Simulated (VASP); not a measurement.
# LuNi3 (Pm-3m) in VASP: notebook, part 2 of 2

VASP 6.6.1. The steps go on from the part before.

### 3 Single point, PBEsol, collinear spin, typed start

INCAR reads:

```
SYSTEM = LuNi3
PREC = Accurate
ENCUT = 520
EDIFF = 1E-6
ISMEAR = -1
SIGMA = 0.15
LREAL = .False.
LASPH = .True.
NELM = 150
ALGO = Normal
ISIF = 2
LWAVE = .False.
LCHARG = .False.
ISPIN = 2
MAGMOM = 0 1.5 1.5 1.5
LORBIT = 11
LMAXMIX = 4
GGA = PS
NBANDS = 40
```

KPOINTS reads:

```
regular mesh
0
Gamma
  6 6 6
  0 0 0
```

POSCAR reads:

```
LuNi3
1.0
    3.7901400000      0.0000000000      0.0000000000
    0.0000000000      3.7901400000      0.0000000000
    0.0000000000      0.0000000000      3.7901400000
Lu Ni
1 3
Direct
    0.0000000000      0.0000000000      0.0000000000
    0.0000000000      0.5000000000      0.5000000000
    0.5000000000      0.0000000000      0.5000000000
    0.5000000000      0.5000000000      0.0000000000
```

Potentials or basis: VASP PAW PBE potentials, release 64 (Lu, Ni).

Launch:

```
> cat potpaw_PBE.64/Lu/POTCAR potpaw_PBE.64/Ni/POTCAR > POTCAR
> mpirun -np 1 vasp_std > vasp.out
```

OUTCAR:

```text
SYSTEM = LuNi3
   PREC = Accurate
   ENCUT = 520
   EDIFF = 1E-6
   ISMEAR = -1
   LREAL = .False.
   LASPH = .True.
   NELM = 150
   ISIF = 2
   ISPIN = 2
   LORBIT = 11
   GGA = PS

 ion  position               nearest neighbor table
   1  0.000  0.000  0.000-   2 2.68   3 2.68   4 2.68   2 2.68   3 2.68   2 2.68   4 2.68   2 2.68
                             3 2.68   4 2.68   3 2.68   4 2.68
   2  0.000  0.500  0.500-   1 2.68   3 2.68   4 2.68   1 2.68   4 2.68   1 2.68   3 2.68   1 2.68
                             3 2.68   4 2.68   4 2.68   3 2.68
   3  0.500  0.000  0.500-   1 2.68   2 2.68   4 2.68   1 2.68   4 2.68   2 2.68   4 2.68   4 2.68
                             1 2.68   2 2.68   1 2.68   2 2.68
   4  0.500  0.500  0.000-   1 2.68   2 2.68   3 2.68   2 2.68   3 2.68   1 2.68   3 2.68   3 2.68
                             1 2.68   2 2.68   2 2.68   1 2.68

  LATTYP: Found a simple cubic cell.
 ALAT       =     3.7901400000

  Lattice vectors:

 A1 = (   3.7901400000,   0.0000000000,   0.0000000000)
 A2 = (   0.0000000000,   3.7901400000,   0.0000000000)
 A3 = (   0.0000000000,   0.0000000000,   3.7901400000)

Analysis of symmetry for initial positions (statically):
=====================================================================
 Subroutine PRICEL returns:
 Original cell was already a primitive cell.

 Routine SETGRP: Setting up the symmetry group for a
 simple cubic supercell.

 Subroutine GETGRP returns: Found 48 space group operations
 (whereof 48 operations were pure point group operations)
 out of a pool of 48 trial point group operations.

The static configuration has the point symmetry O_h .

Analysis of symmetry for dynamics (positions and initial velocities):
=====================================================================
 Subroutine PRICEL returns:
 Original cell was already a primitive cell.

 Routine SETGRP: Setting up the symmetry group for a
 simple cubic supercell.

 Subroutine GETGRP returns: Found 48 space group operations
 (whereof 48 operations were pure point group operations)
 out of a pool of 48 trial point group operations.

The dynamic configuration has the point symmetry O_h .

Analysis of structural, dynamic, and magnetic symmetry:
=====================================================================
 Subroutine PRICEL returns:
 Original cell was already a primitive cell.

 Routine SETGRP: Setting up the symmetry group for a
 simple cubic supercell.

 Subroutine GETGRP returns: Found 48 space group operations
 (whereof 48 operations were pure point group operations)
 out of a pool of 48 trial point group operations.

The overall configuration has the point symmetry O_h .

 Subroutine INISYM returns: Found 48 space group operations
 (whereof 48 operations are pure point group operations),
 and found     1 'primitive' translations

----------------------------------------------------------------------------------------

                                     Primitive cell

  volume of cell :      54.4460

  direct lattice vectors                    reciprocal lattice vectors
     3.790140000  0.000000000  0.000000000     0.263842497  0.000000000  0.000000000
     0.000000000  3.790140000  0.000000000     0.000000000  0.263842497  0.000000000
     0.000000000  0.000000000  3.790140000     0.000000000  0.000000000  0.263842497

  length of vectors
     3.790140000  3.790140000  3.790140000     0.263842497  0.263842497  0.263842497

[... 84 lines left out ...]
   NFREE  =      0    steps in history (QN), initial steepest desc. (CG)
   ISIF   =      2    stress and relaxation
   ISYM   =      2    0-nonsym 1-usesym 2-fastsym
   POTIM  = 0.5000    time-step for ionic-motion
   TEBEG  =    0.0;   TEEND  =   0.0 temperature during run
   PSTRESS=    0.0 pullay stress
   NELECT =      55.0000    total number of electrons
   NUPDOWN=      -1.0000    fix difference up-down
   EMIN   =  10.00;   EMAX   =-10.00  energy-range for DOS
   EFERMI =   0.00;   METHOD = LEGACY
   ISMEAR =    -1;   SIGMA  =   0.15  broadening in eV -4-tet -1-fermi 0-gaus
   EFERMI_NEDOS =   21; number of points for ismear=-14 and -15
   IALGO  =     38    algorithm
   IMIX   =      4    mixing-type and parameters
     AMIX     =   0.40;   BMIX     =  1.00
     AMIX_MAG =   1.60;   BMIX_MAG =  1.00
  volume/ion in A,a.u.               =      13.61        91.85
  Fermi-wavevector in a.u.,A,eV,Ry     =   1.642633  3.104126 36.711816  2.698242
  Thomas-Fermi vector in A             =   2.732902
   LORBIT       =     11    0 simple, 1 ext, 2 COOP (PROOUT), +10 PAW based schemes
   GGA     = PS    functional components
   LHFCALC =     F    Hartree Fock is set to
   AEXX    =    0.0000 exact exchange contribution
   IVDW    =     0    specifies the selected vdW correction
   LEPSILON=     F    determine dielectric tensor
   LRPA    =     F    only Hartree local field effects (RPA)
 spin polarized calculation
  energy-cutoff  :      520.00
  volume of cell :       54.45
 maximum number of plane-waves:      1492
   NGX = 15   NGY = 15   NGZ = 15

 number of electron      55.0000061 magnetization       0.0019344

 Free energy of the ion-electron system (eV)
  ---------------------------------------------------
  ext. energy  EPLUGINS =         0.00000000
  ---------------------------------------------------
  free energy    TOTEN  =       -24.72088054 eV

  energy without entropy =      -24.44866180  energy(sigma->0) =      -24.58477117

 E-fermi :   6.2798     XC(G=0): -12.9794

 val. band max:        6.2780407652   @ k =   0.5000   0.0000   0.0000
 cond. band min:       6.3228322633   @ k =   0.3333   0.3333   0.3333
 fundamental gap:      0.0447914981
 Fermi energy:         6.2797979601

 spin component 1

 k-point     1 :       0.0000    0.0000    0.0000
  band No.  band energies     occupation
      1     -48.4398      1.00000
      2     -19.1934      1.00000
      3     -19.1934      1.00000
      4     -19.1934      1.00000
      5      -1.3954      1.00000
      6       2.4597      1.00000
[... 829 lines left out ...]
     38      17.9679      0.00000
     39      17.9679      0.00000
 Fermi energy:         6.2797979601

 spin component 2

 k-point     1 :       0.0000    0.0000    0.0000
  band No.  band energies     occupation
      1     -48.4398      1.00000
      2     -19.1934      1.00000
      3     -19.1934      1.00000
      4     -19.1934      1.00000
      5      -1.3956      1.00000
      6       2.4599      1.00000
[... 829 lines left out ...]
     38      17.9679      0.00000
     39      17.9679      0.00000
 [bands above 39 left out]

------------------------ aborting loop because EDIFF is reached ----------------------------------------

  FORCE on cell =-STRESS in cart. coord.  units (eV):
  Direction    XX          YY          ZZ          XY          YZ          ZX
  --------------------------------------------------------------------------------------
  -------------------------------------------------------------------------------------
  Total       -1.5235554     -1.5235554     -1.5235554     -0.0000000     -0.0000000     -0.0000000
  in kB      -44.8335443    -44.8335443    -44.8335443     -0.0000000     -0.0000000     -0.0000000
  external PRESSURE =     -44.8335443 kB  Pullay stress =       0.0000000 kB

 VOLUME and BASIS-vectors are now :
 -----------------------------------------------------------------------------
  energy-cutoff  :      520.00
  volume of cell :       54.45
      direct lattice vectors                 reciprocal lattice vectors
     3.790140000  0.000000000  0.000000000     0.263842497  0.000000000  0.000000000
     0.000000000  3.790140000  0.000000000     0.000000000  0.263842497  0.000000000
     0.000000000  0.000000000  3.790140000     0.000000000  0.000000000  0.263842497

 POSITION                                       TOTAL-FORCE (eV/Angst)
 -----------------------------------------------------------------------------------
      0.00000      0.00000      0.00000         0.000000      0.000000      0.000000
      0.00000      1.89507      1.89507         0.000000      0.000000      0.000000
      1.89507      0.00000      1.89507         0.000000      0.000000      0.000000
      1.89507      1.89507      0.00000         0.000000      0.000000      0.000000
 -----------------------------------------------------------------------------------
    total drift:                                0.000000      0.000000      0.000000

  FREE ENERGIE OF THE ION-ELECTRON SYSTEM (eV)
  ---------------------------------------------------
  free  energy   TOTEN  =       -24.7208805391 eV

  energy  without entropy=      -24.4486617953  energy(sigma->0) =      -24.58477117

 total charge

# of ion       s       p       d       f       tot
--------------------------------------------------
    1        2.367   6.122   1.115  14.042  23.645
    2        0.496   0.389   8.378   0.000   9.263
    3        0.496   0.389   8.378   0.000   9.263
    4        0.496   0.389   8.378   0.000   9.263
--------------------------------------------------
tot          3.854   7.289  26.249  14.042  51.433

 magnetization (x)

# of ion       s       p       d       f       tot
--------------------------------------------------
    1       -0.000  -0.000  -0.000  -0.000  -0.000
    2       -0.000  -0.000   0.001   0.000   0.001
    3       -0.000  -0.000   0.001   0.000   0.001
    4       -0.000  -0.000   0.001   0.000   0.001
--------------------------------------------------
tot         -0.000  -0.000   0.002  -0.000   0.002
```

OSZICAR:

```text
N       E                     dE             d eps       ncg     rms          rms(c)
DAV:   1     0.353812002180E+03    0.35381E+03   -0.21452E+04  4368   0.407E+03
DAV:   2     0.164405896426E+02   -0.33737E+03   -0.31443E+03  3456   0.535E+02
DAV:   3    -0.271903715455E+02   -0.43631E+02   -0.41580E+02  3432   0.148E+02
DAV:   4    -0.295874480187E+02   -0.23971E+01   -0.23776E+01  4136   0.363E+01
DAV:   5    -0.296652396015E+02   -0.77792E-01   -0.77757E-01  4024   0.570E+00    0.253E+01
DAV:   6    -0.419082857255E+02   -0.12243E+02   -0.71843E+01  4368   0.161E+02    0.412E+01
DAV:   7    -0.256053045282E+02    0.16303E+02   -0.53976E+01  4376   0.109E+02    0.738E+00
DAV:   8    -0.247097010016E+02    0.89560E+00   -0.78927E+00  3768   0.290E+01    0.239E+00
DAV:   9    -0.247242320676E+02   -0.14531E-01   -0.84274E-01  4176   0.878E+00    0.147E+00
DAV:  10    -0.247171366106E+02    0.70955E-02   -0.13046E-01  5240   0.680E+00    0.775E-01
DAV:  11    -0.247203855709E+02   -0.32490E-02   -0.42277E-02  3864   0.191E+00    0.266E-01
DAV:  12    -0.247208395926E+02   -0.45402E-03   -0.50631E-03  4152   0.129E+00    0.107E-01
DAV:  13    -0.247209148635E+02   -0.75271E-04   -0.48180E-04  3904   0.219E-01    0.678E-02
DAV:  14    -0.247208792680E+02    0.35595E-04   -0.10571E-04  4832   0.366E-01    0.205E-02
DAV:  15    -0.247208797160E+02   -0.44798E-06   -0.40293E-05  4696   0.797E-02    0.875E-03
DAV:  16    -0.247208805391E+02   -0.82310E-06   -0.71236E-06  3464   0.320E-02
   1 F= -.24720881E+02 E0= -.24584771E+02  d E =-.272219E+00  mag=     0.0009
```

Wall time 2.2 min (1 thread of Intel Xeon 6975P-C, shared host); peak memory 0.23 GiB.

Results:

```yaml
Free_energy: -24.7209 eV
Pressure: -4.5 GPa
Band_gap_on_the_k_mesh: none (metal or under the smearing width)
Net_moment: 0.00 μB per cell
Valence_electrons_inside_the_program's_atomic_spheres: Lu 23.64; Ni 9.26
```

Caveat: the starting moments collapsed, and a magnetic state may lie lower; the PAW data sets were made with another functional, which shifts forces and pressure a little; spin-orbit coupling is left out, which moves the levels of the heavy elements.
